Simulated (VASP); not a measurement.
# AgAu (Fm-3m) in VASP: settings compared, part 2 of 3

VASP 6.6.1.

### Step 4. Single point, PBEsol, non-collinear spin, zero start, spin-orbit coupling

This run uses another cell than the first one, of 17.25 Å³/atom.

File INCAR:

```
PREC = Accurate
ENCUT = 500
EDIFF = 1E-6
ISMEAR = -1
SIGMA = 0.1
LREAL = F
LASPH = T
NELM = 200
ALGO = Normal
ISIF = 2
LWAVE = F
LCHARG = F
MAGMOM = 0 0 0 0 0 0
LORBIT = 11
LSORBIT = T
GGA_COMPAT = F
LORBMOM = T
LMAXMIX = 4
GGA = PS
NBANDS = 34
```

File KPOINTS:

```
regular mesh
0
Gamma
  10 10 10
```

File POSCAR:

```
AgAu
1.0
    0.0000000000      2.5837771300      2.5837771300
    2.5837771300      0.0000000000      2.5837771300
    2.5837771300      2.5837771300      0.0000000000
Ag Au
1 1
Direct
    0.5000000000      0.5000000000      0.5000000000
    0.0000000000      0.0000000000      0.0000000000
```

Potentials or basis: VASP PAW PBE potentials, release 64 (Ag, Au).

Run with:

```sh
> cat potpaw_PBE.64/Ag/POTCAR potpaw_PBE.64/Au/POTCAR > POTCAR
> mpirun -np 1 vasp_ncl > vasp.out
```

OUTCAR:

```text
PREC = Accurate
   ENCUT = 500
   EDIFF = 1E-6
   ISMEAR = -1
   LREAL = F
   LASPH = T
   NELM = 200
   ISIF = 2
   LORBIT = 11
   LSORBIT = T
   GGA = PS

 ion  position               nearest neighbor table
   1  0.500  0.500  0.500-   2 2.58   2 2.58   2 2.58   2 2.58   2 2.58   2 2.58
   2  0.000  0.000  0.000-   1 2.58   1 2.58   1 2.58   1 2.58   1 2.58   1 2.58

  LATTYP: Found a face centered cubic cell.
 ALAT       =     5.1675542600

  Lattice vectors:

 A1 = (   0.0000000000,   2.5837771300,   2.5837771300)
[... 1181 lines left out ...]
     0.0000000    -0.0399006     0.0000000    -0.0399006     0.0000000
    -0.0112195    -0.0112195    -0.0399006     0.0000000    -0.0133002
    -0.0532008    -0.0133002     0.0000000    -0.0133002     0.0000000
 l=   3
     0.0000000     0.0000000     0.0000000     0.0000000     0.0000000     0.0000000     0.0000000
     0.0000000     0.0000000     0.0000000     0.0000000     0.0000000     0.0000000     0.0000000
     0.0000000     0.0000000     0.0000000     0.0000000     0.0000000     0.0000000     0.0000000
     0.0000000     0.0000000     0.0000000     0.0000000     0.0000000     0.0000000     0.0000000
     0.0000000     0.0000000     0.0000000     0.0000000     0.0000000     0.0000000     0.0000000
     0.0000000     0.0000000     0.0000000     0.0000000     0.0000000     0.0000000     0.0000000
     0.0000000     0.0000000     0.0000000     0.0000000     0.0000000     0.0000000     0.0000000

 total charge

# of ion       s       p       d       tot
------------------------------------------
    1        0.478   0.402   9.175  10.055
    2        0.670   0.348   8.788   9.806
--------------------------------------------------
tot          1.148   0.750  17.963  19.861

 magnetization (x)

# of ion       s       p       d       tot
------------------------------------------
    1       -0.000  -0.000  -0.000  -0.000
    2        0.000   0.000   0.000   0.000
--------------------------------------------------
tot         -0.000  -0.000  -0.000  -0.000

 magnetization (y)

# of ion       s       p       d       tot
------------------------------------------
    1        0.000  -0.000   0.000   0.000
    2        0.000   0.000  -0.000   0.000
--------------------------------------------------
tot          0.000   0.000   0.000   0.000

 magnetization (z)

# of ion       s       p       d       tot
------------------------------------------
    1        0.000   0.000  -0.000   0.000
    2       -0.000  -0.000  -0.000  -0.000
--------------------------------------------------
tot         -0.000  -0.000  -0.000  -0.000
```

OSZICAR:

```text
N       E                     dE             d eps       ncg     rms          rms(c)
DAV:   1     0.147895833715E+03    0.14790E+03   -0.10895E+04  3204   0.123E+03
DAV:   2    -0.344484533280E+01   -0.15134E+03   -0.14216E+03  3426   0.303E+02
DAV:   3    -0.736838437295E+01   -0.39235E+01   -0.38887E+01  3662   0.530E+01
DAV:   4    -0.739254782560E+01   -0.24163E-01   -0.24155E-01  3512   0.399E+00
DAV:   5    -0.739280964573E+01   -0.26182E-03   -0.26182E-03  3592   0.452E-01    0.130E+01
DAV:   6    -0.674545153592E+01    0.64736E+00   -0.14399E+00  3328   0.140E+01    0.813E+00
DAV:   7    -0.671042646230E+01    0.35025E-01   -0.82046E-02  3530   0.385E+00    0.410E+00
DAV:   8    -0.670110538996E+01    0.93211E-02   -0.10695E-02  3378   0.226E+00    0.131E+00
DAV:   9    -0.670015586366E+01    0.94953E-03   -0.16547E-03  3386   0.639E-01    0.236E-01
DAV:  10    -0.670011509263E+01    0.40771E-04   -0.14756E-04  3534   0.218E-01    0.275E-02
DAV:  11    -0.670012153256E+01   -0.64399E-05   -0.21262E-05  3438   0.577E-02    0.163E-02
DAV:  12    -0.670012253011E+01   -0.99756E-06   -0.34219E-06  3260   0.349E-02
   1 F= -.67001225E+01 E0= -.66929355E+01  d E =-.143741E-01  mag=    -0.0000     0.0000    -0.0000
```

Run time: 3 min. Hardware: 1 thread of Oxide Virtual Turin-like, shared host; peak memory 0.26 GiB.

What came out:

```yaml
Free_energy: -6.7001 eV
Pressure: 17.6 GPa
Net_moment: 0.00 μB per cell
Valence_electrons_inside_the_program's_atomic_spheres: Ag 10.05; Au 9.81
```

Moments on the atoms (μB; x, y, z):
```
Ag  0.00 0.00 0.00
Au  0.00 0.00 0.00
```

Caveat: the cell stands under pressure; the PAW data sets were made with another functional, which shifts forces and pressure a little.

### Step 5. Single point, PBEsol, non-collinear spin, zero start, spin-orbit coupling

This run uses another cell than the first one, of 17.25 Å³/atom.

File INCAR:

```
PREC     = Accurate       # precision mode
ENCUT    = 500            # plane-wave cutoff, eV
EDIFF    = 1E-6           # SCF threshold, eV
ISMEAR   = -1             # smearing method
SIGMA    = 0.1            # smearing width, eV
LREAL    = F              # projectors in reciprocal space
LASPH    = T              # aspherical terms in the spheres
NELM     = 200            # most SCF steps
ALGO     = Normal         # electronic algorithm
ISIF     = 2              # what is computed and relaxed
LWAVE    = F              # write WAVECAR
LCHARG   = T              # write CHGCAR
MAGMOM   = 0 0 0 0 0 0    # initial moments
LORBIT   = 11             # projections on sites
LSORBIT  = T              # spin-orbit coupling
GGA_COMPAT= F            
LORBMOM  = T            
LMAXMIX  = 4              # l up to which the mixer works
GGA      = PS             # functional
LVHAR    = T            
NBANDS   = 34             # bands
```

File KPOINTS:

```
Automatic mesh
0
Gamma
  12 12 12
```

POSCAR is that of step 4.

Potentials or basis: VASP PAW PBE potentials, release 64 (Ag, Au).

Run with:

```sh
> cat potpaw_PBE.64/Ag/POTCAR potpaw_PBE.64/Au/POTCAR > POTCAR
> mpirun -np 1 vasp_ncl > vasp.out
```

OUTCAR:

```text
PREC = Accurate
   ENCUT = 500
   EDIFF = 1E-6
   ISMEAR = -1
   LREAL = F
   LASPH = T
   NELM = 200
   ISIF = 2
   LORBIT = 11
   LSORBIT = T
   GGA = PS

 ion  position               nearest neighbor table
   1  0.500  0.500  0.500-   2 2.58   2 2.58   2 2.58   2 2.58   2 2.58   2 2.58
   2  0.000  0.000  0.000-   1 2.58   1 2.58   1 2.58   1 2.58   1 2.58   1 2.58

  LATTYP: Found a face centered cubic cell.
 ALAT       =     5.1675542600

  Lattice vectors:

 A1 = (   0.0000000000,   2.5837771300,   2.5837771300)
 A2 = (   2.5837771300,   0.0000000000,   2.5837771300)
 A3 = (   2.5837771300,   2.5837771300,   0.0000000000)

Analysis of symmetry for initial positions (statically):
=====================================================================
 Subroutine PRICEL returns:
 Original cell was already a primitive cell.

 Routine SETGRP: Setting up the symmetry group for a
 face centered cubic supercell.

 Subroutine GETGRP returns: Found 48 space group operations
 (whereof 48 operations were pure point group operations)
 out of a pool of 48 trial point group operations.

The static configuration has the point symmetry O_h .

Analysis of symmetry for dynamics (positions and initial velocities):
=====================================================================
 Subroutine PRICEL returns:
 Original cell was already a primitive cell.

 Routine SETGRP: Setting up the symmetry group for a
 face centered cubic supercell.

 Subroutine GETGRP returns: Found 48 space group operations
 (whereof 48 operations were pure point group operations)
 out of a pool of 48 trial point group operations.

The dynamic configuration has the point symmetry O_h .

Analysis of structural, dynamic, and magnetic symmetry:
=====================================================================
 Subroutine PRICEL returns:
 Original cell was already a primitive cell.

 Routine SETGRP: Setting up the symmetry group for a
 face centered cubic supercell.

 Subroutine GETGRP returns: Found 48 space group operations
 (whereof 48 operations were pure point group operations)
 out of a pool of 48 trial point group operations.

The overall configuration has the point symmetry O_h .

 Subroutine INISYM returns: Found 48 space group operations
 (whereof 48 operations are pure point group operations),
 and found     1 'primitive' translations

----------------------------------------------------------------------------------------

                                     Primitive cell

  volume of cell :      34.4981

  direct lattice vectors                    reciprocal lattice vectors
     0.000000000  2.583777130  2.583777130    -0.193515143  0.193515143  0.193515143
     2.583777130  0.000000000  2.583777130     0.193515143 -0.193515143  0.193515143
     2.583777130  2.583777130  0.000000000     0.193515143  0.193515143 -0.193515143

  length of vectors
[... 1032 lines left out ...]

  FORCE on cell =-STRESS in cart. coord.  units (eV):
  Direction    XX          YY          ZZ          XY          YZ          ZX
  --------------------------------------------------------------------------------------
  -------------------------------------------------------------------------------------
  Total        3.8026511      3.8026511      3.8026511      0.0000000      0.0000000      0.0000000
  in kB      176.6045633    176.6045633    176.6045633      0.0000000      0.0000000      0.0000000
  external PRESSURE =     176.6045633 kB  Pullay stress =       0.0000000 kB

 VOLUME and BASIS-vectors are now :
 -----------------------------------------------------------------------------
  energy-cutoff  :      500.00
  volume of cell :       34.50
      direct lattice vectors                 reciprocal lattice vectors
     0.000000000  2.583777130  2.583777130    -0.193515143  0.193515143  0.193515143
     2.583777130  0.000000000  2.583777130     0.193515143 -0.193515143  0.193515143
     2.583777130  2.583777130  0.000000000     0.193515143  0.193515143 -0.193515143

 POSITION                                       TOTAL-FORCE (eV/Angst)
 -----------------------------------------------------------------------------------
      2.58378      2.58378      2.58378        -0.000000      0.000000      0.000000
      0.00000      0.00000      0.00000         0.000000     -0.000000     -0.000000
 -----------------------------------------------------------------------------------
    total drift:                                0.000000      0.000000      0.000000

  FREE ENERGIE OF THE ION-ELECTRON SYSTEM (eV)
  ---------------------------------------------------
  free  energy   TOTEN  =        -6.7010203438 eV

  energy  without entropy=       -6.6841799030  energy(sigma->0) =       -6.69260012

 orbital moment (x)

 # of ion     p       d       tot
 ----------------------------------------
  1         0.000  -0.000  -0.000
  2         0.000  -0.000  -0.000
 ----------------------------------------
            0.000  -0.000  -0.000

 orbital moment (y)

 # of ion     p       d       tot
 ----------------------------------------
  1         0.000  -0.000  -0.000
  2         0.000   0.000   0.000
 ----------------------------------------
            0.000   0.000   0.000

 orbital moment (z)

 # of ion     p       d       tot
 ----------------------------------------
  1         0.000   0.000   0.000
  2         0.000   0.000   0.000
 ----------------------------------------
            0.000   0.000   0.000

 Spin-Orbit-Coupling matrix elements

 Ion:    1  E_soc:     -0.0669753
 l=   1
     0.0000000    -0.0029135    -0.0029135
    -0.0029135     0.0000000    -0.0029135
    -0.0029135    -0.0029135     0.0000000
 l=   2
     0.0000000    -0.0010243     0.0000000    -0.0010243    -0.0072247
    -0.0010243     0.0000000    -0.0054185    -0.0010243    -0.0018062
     0.0000000    -0.0054185     0.0000000    -0.0054185     0.0000000
    -0.0010243    -0.0010243    -0.0054185     0.0000000    -0.0018062
    -0.0072247    -0.0018062     0.0000000    -0.0018062     0.0000000
 l=   3
     0.0000000     0.0000000     0.0000000     0.0000000     0.0000000     0.0000000     0.0000000
     0.0000000     0.0000000     0.0000000     0.0000000     0.0000000     0.0000000     0.0000000
     0.0000000     0.0000000     0.0000000     0.0000000     0.0000000     0.0000000     0.0000000
     0.0000000     0.0000000     0.0000000     0.0000000     0.0000000     0.0000000     0.0000000
     0.0000000     0.0000000     0.0000000     0.0000000     0.0000000     0.0000000     0.0000000
     0.0000000     0.0000000     0.0000000     0.0000000     0.0000000     0.0000000     0.0000000
     0.0000000     0.0000000     0.0000000     0.0000000     0.0000000     0.0000000     0.0000000

 Ion:    2  E_soc:     -0.5575168
 l=   1
     0.0000000    -0.0284893    -0.0284893
    -0.0284893     0.0000000    -0.0284893
    -0.0284893    -0.0284893     0.0000000
 l=   2
     0.0000000    -0.0112595     0.0000000    -0.0112595    -0.0531707
    -0.0112595     0.0000000    -0.0398780    -0.0112595    -0.0132927
     0.0000000    -0.0398780     0.0000000    -0.0398780     0.0000000
    -0.0112595    -0.0112595    -0.0398780     0.0000000    -0.0132927
    -0.0531707    -0.0132927     0.0000000    -0.0132927     0.0000000
 l=   3
     0.0000000     0.0000000     0.0000000     0.0000000     0.0000000     0.0000000     0.0000000
     0.0000000     0.0000000     0.0000000     0.0000000     0.0000000     0.0000000     0.0000000
     0.0000000     0.0000000     0.0000000     0.0000000     0.0000000     0.0000000     0.0000000
     0.0000000     0.0000000     0.0000000     0.0000000     0.0000000     0.0000000     0.0000000
     0.0000000     0.0000000     0.0000000     0.0000000     0.0000000     0.0000000     0.0000000
     0.0000000     0.0000000     0.0000000     0.0000000     0.0000000     0.0000000     0.0000000
     0.0000000     0.0000000     0.0000000     0.0000000     0.0000000     0.0000000     0.0000000

 total charge

# of ion       s       p       d       tot
------------------------------------------
    1        0.480   0.401   9.175  10.056
    2        0.670   0.348   8.788   9.806
--------------------------------------------------
tot          1.150   0.749  17.963  19.862

 magnetization (x)

# of ion       s       p       d       tot
------------------------------------------
    1        0.000   0.000  -0.000  -0.000
    2        0.000  -0.000   0.000  -0.000
--------------------------------------------------
tot          0.000  -0.000  -0.000  -0.000

 magnetization (y)

# of ion       s       p       d       tot
------------------------------------------
    1        0.000   0.000  -0.000  -0.000
    2        0.000  -0.000   0.000  -0.000
--------------------------------------------------
tot          0.000  -0.000  -0.000  -0.000

 magnetization (z)

# of ion       s       p       d       tot
------------------------------------------
    1        0.000   0.000  -0.000   0.000
    2        0.000  -0.000   0.000  -0.000
--------------------------------------------------
tot          0.000  -0.000  -0.000  -0.000
```

Wall time 4.7 min (1 thread of Oxide Virtual Turin-like, shared host); peak memory 0.29 GiB.

What came out:

- Free energy: -6.7010 eV
- Pressure: 17.7 GPa
- Net moment: 0.00 μB per cell
- Valence electrons inside the program's atomic spheres: Ag 10.06; Au 9.81

Moments on the atoms (μB; x, y, z):
```
Ag  0.00 0.00 0.00
Au  0.00 0.00 0.00
```

Caveat: the cell stands under pressure; the PAW data sets were made with another functional, which shifts forces and pressure a little.

[end of part 2 of 3]
